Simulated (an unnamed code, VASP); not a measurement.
# Co3O4 in two plane-wave programs

Wanted: the spread between two codes on one cell, functional and k mesh. The cell is taken from a series of runs on this material, whose earlier steps may have relaxed, scaled, displaced or heated it; both programs get it as it stands.

Method: plane waves, with VASP 6.6.1 beside it; PBE with D3(BJ), in the unnamed code.

In doubt: warnings of the run leave room for a lower electronic state, so energies may not be the lowest and differences between runs may mislead.

## 1. The starting structure

It takes space group Fd-3m (No. 227, cubic). The conventional cell has a = 8.065 Å, b = 8.065 Å, c = 8.065 Å, α = 90.00°, β = 90.00°, γ = 90.00°. Co has 6 O at 1.92 Å nearest. Nearest to Co lie 4 O at 1.93 Å. O has 4 Co at 1.92 to 1.93 Å nearest. Farther neighbours and most contacts between anions are not listed.

## 2. The unnamed code: relaxation of cell and atoms, PBE with D3(BJ)

The unnamed code runs on its default PAW (the set named soft_2) files.

The relaxed volume is the usual yardstick between codes: in a stiff, nearly cubic crystal its relative difference is about their pressure difference at one cell divided by the bulk modulus.

File input.yaml:

```yaml
crystal:
  lattice:
    - [0.0, 4.0325, 4.0325]
    - [4.0325, 0.0, 4.0325]
    - [4.0325, 4.0325, 0.0]
  atoms:
    - { symbol: Co, position: [0.625, 0.625, 0.625], spin: 3.0 }
    - { symbol: Co, position: [0.125, 0.625, 0.625], spin: 3.0 }
    - { symbol: Co, position: [0.625, 0.625, 0.125], spin: 3.0 }
    - { symbol: Co, position: [0.625, 0.125, 0.625], spin: 3.0 }
    - { symbol: Co, position: [0.0, 0.0, 0.0], spin: 3.0 }
    - { symbol: Co, position: [0.25, 0.25, 0.25], spin: 3.0 }
    - { symbol: O, position: [0.388, 0.388, 0.388] }
    - { symbol: O, position: [0.414, 0.862, 0.862] }
    - { symbol: O, position: [0.388, 0.388, 0.836] }
    - { symbol: O, position: [0.862, 0.414, 0.862] }
    - { symbol: O, position: [0.836, 0.388, 0.388] }
    - { symbol: O, position: [0.862, 0.862, 0.862] }
    - { symbol: O, position: [0.388, 0.836, 0.388] }
    - { symbol: O, position: [0.862, 0.862, 0.414] }
kpoints:
  mp_grid: { grid: [6, 6, 6] }
hamiltonian:
  xc: pbe
  dispersion: d3bj
scf:
  occupations: { method: gaussian, width: 0.02 }
output:
  forces: true
  stress: true
  eigenvalues: true
  populations: true
magnetization:
  spin_polarized: true
relax:
  adjacent_minimum: "off"
  f_tol: 0.005
  max_steps: 60
  cell: { stress_tol: 0.03 }
```

Command:

```console
dft run input.yaml --threads 8 --pin off --max-ram 16384MiB --backend cpu --events-out ev --progress --plain --runs-dir out
```

Numbers of over 12 decimals in the logs are rounded to 6 here.

Log:

```text
Engine: dft, aarch64-unknown-linux-gnu
Pseudopotentials: kind: paw
Pseudopotential: Co, paw, valence charge 17, recommended cutoff 420 eV (normal), Co.paw
Pseudopotential: O, paw, valence charge 6, recommended cutoff 420 eV (normal), O.paw
Functional definition: PBE
  parameter kappa = 0.804
  parameter beta = 0.066725
  exchange = pbe_x(kappa = kappa, mu = beta*pi^2/3)
  correlation = pbe_c(beta = beta)
Crystal: 14 atoms, lattice volume = 131.145 Å³
Basis set: ecut = 420 eV, 2637 PW (Γ), exchange–correlation on 80×80×80 points (8 copies of the dense FFT grid, shifted against one another)
Bands: 101, of which v1, the nominal top of the filled ones, is band 75 counted from 1 (74 counted from 0)
Symmetry: 48 space group operations
Space group: Fd-3m (ITA 227), of the structure as read, at distance tolerance 5.1e-5 Å
Magnetic group: BNS 227.128 (UNI 1630), of the structure as read, at distance tolerance 5.1e-5 Å
k-points: 16 of 216
Non-local potential: Co, projectors of the file, l = 0: 3, l = 1: 2, l = 2: 3, l = 3: 1
Non-local potential: O, projectors of the file, l = 0: 2, l = 1: 2, l = 2: 1
PAW form: soft (Blöchl's): semilocal exchange-correlation on the pseudo side does not see the compensation charge
PAW one-centre angular grid: Co, 590 points (default); XC on 64 Gauss nodes
PAW one-centre angular grid: O, 110 points (default); XC on 64 Gauss nodes
Initial density: superposition of atomic densities (chi_scale 0.1, normalization cell, long waves kept (reshape's long-wave potential 0.03 eV rms))
Starting moments: Σ|m| = 18 μB on 6 of 14 sites
Initial wavefunctions: pseudopotential atomic-orbital guess
Functional: x = pbe(κ = 0.804, μ = 0.219515), c = pbe(β = 0.066725)
SCF iter   1: F=—  HF=-35283.162886 eV  |F-HF|=—  |Δ(HF+E_count)|=         —  Δρ=8.75e-2 (↑5.05e-2 ↓8.75e-2)  dr2=1.53e1  dr2_m=1.06e0  M=16.193 μB ∫|m|=16.193 μB  β_m=0.30  ethr=3.10e-3  ⟨swp⟩=5.8  Hψ=10755  notcnv=0  defer=2
Mixer restart at iter 1: flushing history
preconditioner: auto → Kerker (q_TF=auto, 2.790 Å⁻¹)  [metal: Δε(μ)=0.002 eV  Ē_g=12.815 eV  σ=0.020 eV  W_gap=0.06  n_scr=58 (ndim 8)  ℏωp=32.7 eV  f_vac=0.000  D(μ)=30.28/eV (n_scr^D=608)]
spin=Collinear: Kerker preconditioning applied to the charge; magnetization (m = ρ↑ − ρ↓) channel mixes plain (no charge-response kernel on spin).
SCF iter   2: F=—  HF=-35285.842053 eV  |F-HF|=—  |Δ(HF+E_count)|=    2.68e0  Δρ=5.48e-2 (↑2.43e-2 ↓5.48e-2)  dr2=4.37e0  dr2_m=8.74e-1  M=15.953 μB ∫|m|=15.954 μB  β_m=0.45  ethr=3.10e-3  ⟨swp⟩=2.6  Hψ=6481  notcnv=0  defer=442
SCF iter   3: F=—  HF=-35288.483159 eV  |F-HF|=—  |Δ(HF+E_count)|=    2.64e0  Δρ=4.51e-2 (↑3.00e-2 ↓4.51e-2)  dr2=1.59e0  dr2_m=1.36e0  M=14.453 μB ∫|m|=14.464 μB  β_m=0.72  ethr=2.92e-3  ⟨swp⟩=2.1  Hψ=4720  notcnv=0  defer=439
SCF iter   4: F=—  HF=-35289.752312 eV  |F-HF|=—  |Δ(HF+E_count)|=    1.27e0  Δρ=5.08e-2 (↑4.22e-2 ↓5.08e-2)  dr2=7.48e-1  dr2_m=2.46e0  M=11.843 μB ∫|m|=11.922 μB  β_m=0.86  ethr=1.06e-3  ⟨swp⟩=2.2  Hψ=4505  notcnv=0  defer=439
SCF iter   5: F=—  HF=-35290.154462 eV  |F-HF|=—  |Δ(HF+E_count)|=   4.02e-1  Δρ=5.31e-2 (↑4.94e-2 ↓5.31e-2)  dr2=5.73e-1  dr2_m=2.99e0  M=10.616 μB ∫|m|=10.744 μB  β_m=0.29  ethr=4.98e-4  ⟨swp⟩=2.0  Hψ=4065  notcnv=0  defer=453
SCF iter   6: F=-35291.429030 eV  HF=-35290.884173 eV  |F-HF|=5.45e-1  |Δ(HF+E_count)|=   7.30e-1  Δρ=5.74e-2 (↑4.94e-2 ↓5.74e-2)  dr2=7.60e-1  dr2_m=3.23e0  M=8.923 μB ∫|m|=9.170 μB  β_m=0.27  ethr=3.82e-4  ⟨swp⟩=2.4  Hψ=5537  notcnv=0  defer=455
SCF iter   7: F=-35293.663515 eV  HF=-35295.345286 eV  |F-HF|=1.68e0  |Δ(HF+E_count)|=         —  Δρ=1.08e-1 (↑1.08e-1 ↓1.04e-1)  dr2=3.38e-1  dr2_m=1.32e1  M=6.000 μB ∫|m|=6.107 μB  β_m=1.00  ethr=3.82e-4  ⟨swp⟩=2.0  Hψ=4047  notcnv=0  defer=471
Mixer restart at iter 7: flushing history
SCF iter   8: F=—  HF=-35293.834771 eV  |F-HF|=—  |Δ(HF+E_count)|=    1.51e0  Δρ=1.10e-2 (↑5.43e-3 ↓1.10e-2)  dr2=2.43e-1  dr2_m=4.61e-2  M=6.000 μB ∫|m|=6.050 μB  β_m=0.93  ethr=3.33e-5  ⟨swp⟩=3.0  Hψ=6456  notcnv=0  defer=472
SCF iter   9: F=—  HF=-35293.854088 eV  |F-HF|=—  |Δ(HF+E_count)|=   1.93e-2  Δρ=1.13e-2 (↑1.13e-2 ↓8.91e-3)  dr2=2.97e-1  dr2_m=7.97e-3  M=6.000 μB ∫|m|=6.055 μB  β_m=0.77  ethr=3.33e-5  ⟨swp⟩=3.0  Hψ=6864  notcnv=0  defer=472
SCF iter  10: F=—  HF=-35293.798412 eV  |F-HF|=—  |Δ(HF+E_count)|=   5.57e-2  Δρ=3.24e-3 (↑2.12e-3 ↓3.24e-3)  dr2=4.20e-2  dr2_m=1.26e-3  M=6.000 μB ∫|m|=6.051 μB  β_m=0.77  ethr=3.33e-5  ⟨swp⟩=3.0  Hψ=6352  notcnv=0  defer=472
SCF iter  11: F=—  HF=-35293.793147 eV  |F-HF|=—  |Δ(HF+E_count)|=   5.27e-3  Δρ=2.00e-3 (↑8.49e-4 ↓2.00e-3)  dr2=7.44e-3  dr2_m=8.13e-4  M=6.000 μB ∫|m|=6.052 μB  β_m=0.88  ethr=2.80e-5  ⟨swp⟩=2.0  Hψ=4600  notcnv=0  defer=472
[...]
SCF converged after 10 iterations
Magnetization: 6.0000 μB (78.0000 up, 72.0000 down)
Absolute magnetization: 6.0682 μB (∫|ρ↑−ρ↓|, with the PAW one-centre terms)
Spin contamination: 0.1104 ħ² per cell (⟨S²⟩ above its minimum at these occupations)
Per-site moments (μB) at R_I (Å): [(0.105237, 0.791300), (0.105237, 0.791300), (0.105237, 0.791300), (0.105237, 0.791300), (2.158272, 0.791934), (2.158272, 0.791934), (0.074184, 0.791300), (0.074184, 0.791300), (0.074184, 0.791300), (0.074184, 0.791300), (0.074184, 0.791300), (0.074184, 0.791300), (0.074184, 0.791300), (0.074184, 0.791300)]
Free energy (F): -35293.799395 eV
Harris-Foulkes:  -35293.799395 eV  (|F-HF|=7.28e-12)
Internal energy: -35293.799395 eV  (E = F + TS)
E sigma→0 (E₀):  -35293.799395 eV
Fermi energy:    12.858930 eV
--- Per-component energies (eV) ---
  E_band       = -1956.907563
  E_kinetic    = 4092.028201
  E_local      = -23065.835863  (includes V_loc(G=0)·N_el)
  E_nonlocal   = 3132.977245
  E_hartree    = 9526.785542
  E_xc         = -1531.977594
  E_vxc        = -1968.425939  (∫ρ·V_xc dr)
  E_paw        = -10350.885704  (= ΣΔE_a)
  E_vpaw       = -3201.240999  (= ΣTr[D̂ρ^β])
  E_aug_tail   = 0.018734  (compensation charges beyond the density's cutoff)
  E_ewald      = -17093.946832
  E_disp       = -2.963125  (pairwise vdW)
  E_smearing   = -0.000000  (= −TS)
  E_closure    = -0.000000  (closes the sum)
  Σ components = -35293.799395   (vs F -35293.799395, Δ=0.00e0)
--- Forces (eV/Å), atoms counted from 1 ---
  atom   1  Co     0.00000000    -0.00000000     0.00000000
  atom   2  Co     0.00000000    -0.00000000    -0.00000000
  atom   3  Co     0.00000000    -0.00000000     0.00000000
  atom   4  Co     0.00000000     0.00000000     0.00000000
  atom   5  Co     0.00000000     0.00000000    -0.00000000
  atom   6  Co    -0.00000000    -0.00000000    -0.00000000
  atom   7  O     -0.00000098    -0.00000098    -0.00000098
  atom   8  O      0.00000098    -0.00000098    -0.00000098
  atom   9  O      0.00000098     0.00000098    -0.00000098
  atom  10  O     -0.00000098     0.00000098    -0.00000098
  atom  11  O     -0.00000098     0.00000098     0.00000098
  atom  12  O      0.00000098     0.00000098     0.00000098
  atom  13  O      0.00000098    -0.00000098     0.00000098
  atom  14  O     -0.00000098    -0.00000098     0.00000098
  max |Σ_I F_I| component: 2.22e-17 eV/Å
--- Stress (GPa, compression-positive) ---
       -0.029661      -0.000000      -0.000000
       -0.000000      -0.029661      -0.000000
       -0.000000      -0.000000      -0.029661
  P = ⅓ Tr σ = -0.0297 GPa (-0.297 kbar)
--- Band table (eV; the first three rows and the last of 32) ---
  k-point 0 ↑: bands = [... 71 lower, 11.9432, 11.9673, 11.9673, 11.9673, 12.1612, 12.1612, 12.1612, 14.4037, ... 22 higher]
  k-point 1 ↑: bands = [... 71 lower, 11.9671, 12.0197, 12.0197, 12.0640, 12.1867, 12.1867, 12.2802, 14.2949, ... 22 higher]
  k-point 2 ↑: bands = [... 71 lower, 11.9831, 12.1057, 12.1057, 12.1425, 12.2504, 12.2504, 12.3878, 14.0675, ... 22 higher]
  k-point 15 ↓: bands = [... 71 lower, 12.5848, 13.2274, 13.2274, 13.4397, 13.4397, 13.6310, 13.6310, 14.3717, ... 22 higher]
--- Relaxed structure (4 steps of the walk, 4 accepted, 1 SCFs on fresh bases) ---
  F+E_penalty+E_count = -35293.79939524 eV   max|allowed force component| = 9.845e-7 eV/Å   (the final SCF, on the basis selected at the relaxed cell)
  cell:  # Å, volume = 130.7543 Å³
    - [0, 4.028488, 4.028488]
    - [4.028488, 0, 4.028488]
    - [4.028488, 4.028488, 0]
  atoms:
    - { symbol: Co, position: [0.625000, 0.625000, 0.625000] }
    - { symbol: Co, position: [0.125, 0.625000, 0.625000] }
    - { symbol: Co, position: [0.625000, 0.625000, 0.125] }
    - { symbol: Co, position: [0.625000, 0.125, 0.625000] }
    - { symbol: Co, position: [0, 0, 0] }
    - { symbol: Co, position: [0.250000, 0.250000, 0.250000] }
    - { symbol: O, position: [0.387573, 0.387573, 0.387573] }
    - { symbol: O, position: [0.412718, 0.862427, 0.862427] }
    - { symbol: O, position: [0.387573, 0.387573, 0.837282] }
    - { symbol: O, position: [0.862427, 0.412718, 0.862427] }
    - { symbol: O, position: [0.837282, 0.387573, 0.387573] }
    - { symbol: O, position: [0.862427, 0.862427, 0.862427] }
    - { symbol: O, position: [0.387573, 0.837282, 0.387573] }
    - { symbol: O, position: [0.862427, 0.862427, 0.412718] }
--- Löwdin populations: 14 sites ---
  site symbol       q [e]    m [muB]
     0     Co     15.9518     0.0968
     1     Co     15.9518     0.0968
     2     Co     15.9518     0.0968
     3     Co     15.9518     0.0968
     4     Co     15.8636     2.3334
     5     Co     15.8636     2.3334
     6      O      6.7328     0.1089
     7      O      6.7328     0.1089
     8      O      6.7328     0.1089
     9      O      6.7328     0.1089
    10      O      6.7328     0.1089
    11      O      6.7328     0.1089
    12      O      6.7328     0.1089
    13      O      6.7328     0.1089
  spilling = 0.004021 (of n_electrons = 150.000000)
```

It took 31 s on 8 threads of Arm Neoverse V2, shared host; peak memory 1.1 GiB.

[end of part 1 of 2]

[Lines on the potential files, build, host, timing and source positions are cut from VASP's logs without a mark.]

[Logs are printed without paths, hosts, clocks, repeated set-up lines and the standing remarks that a program may print on its own settings, such as how far it seeks lower states.]

[Hosts, paths, dates, database ids (printed as entryN), source tags and the programs' standing remarks are cut or masked in the printed files.]

[VASP runs that did not converge can be left out without a line of their own.]
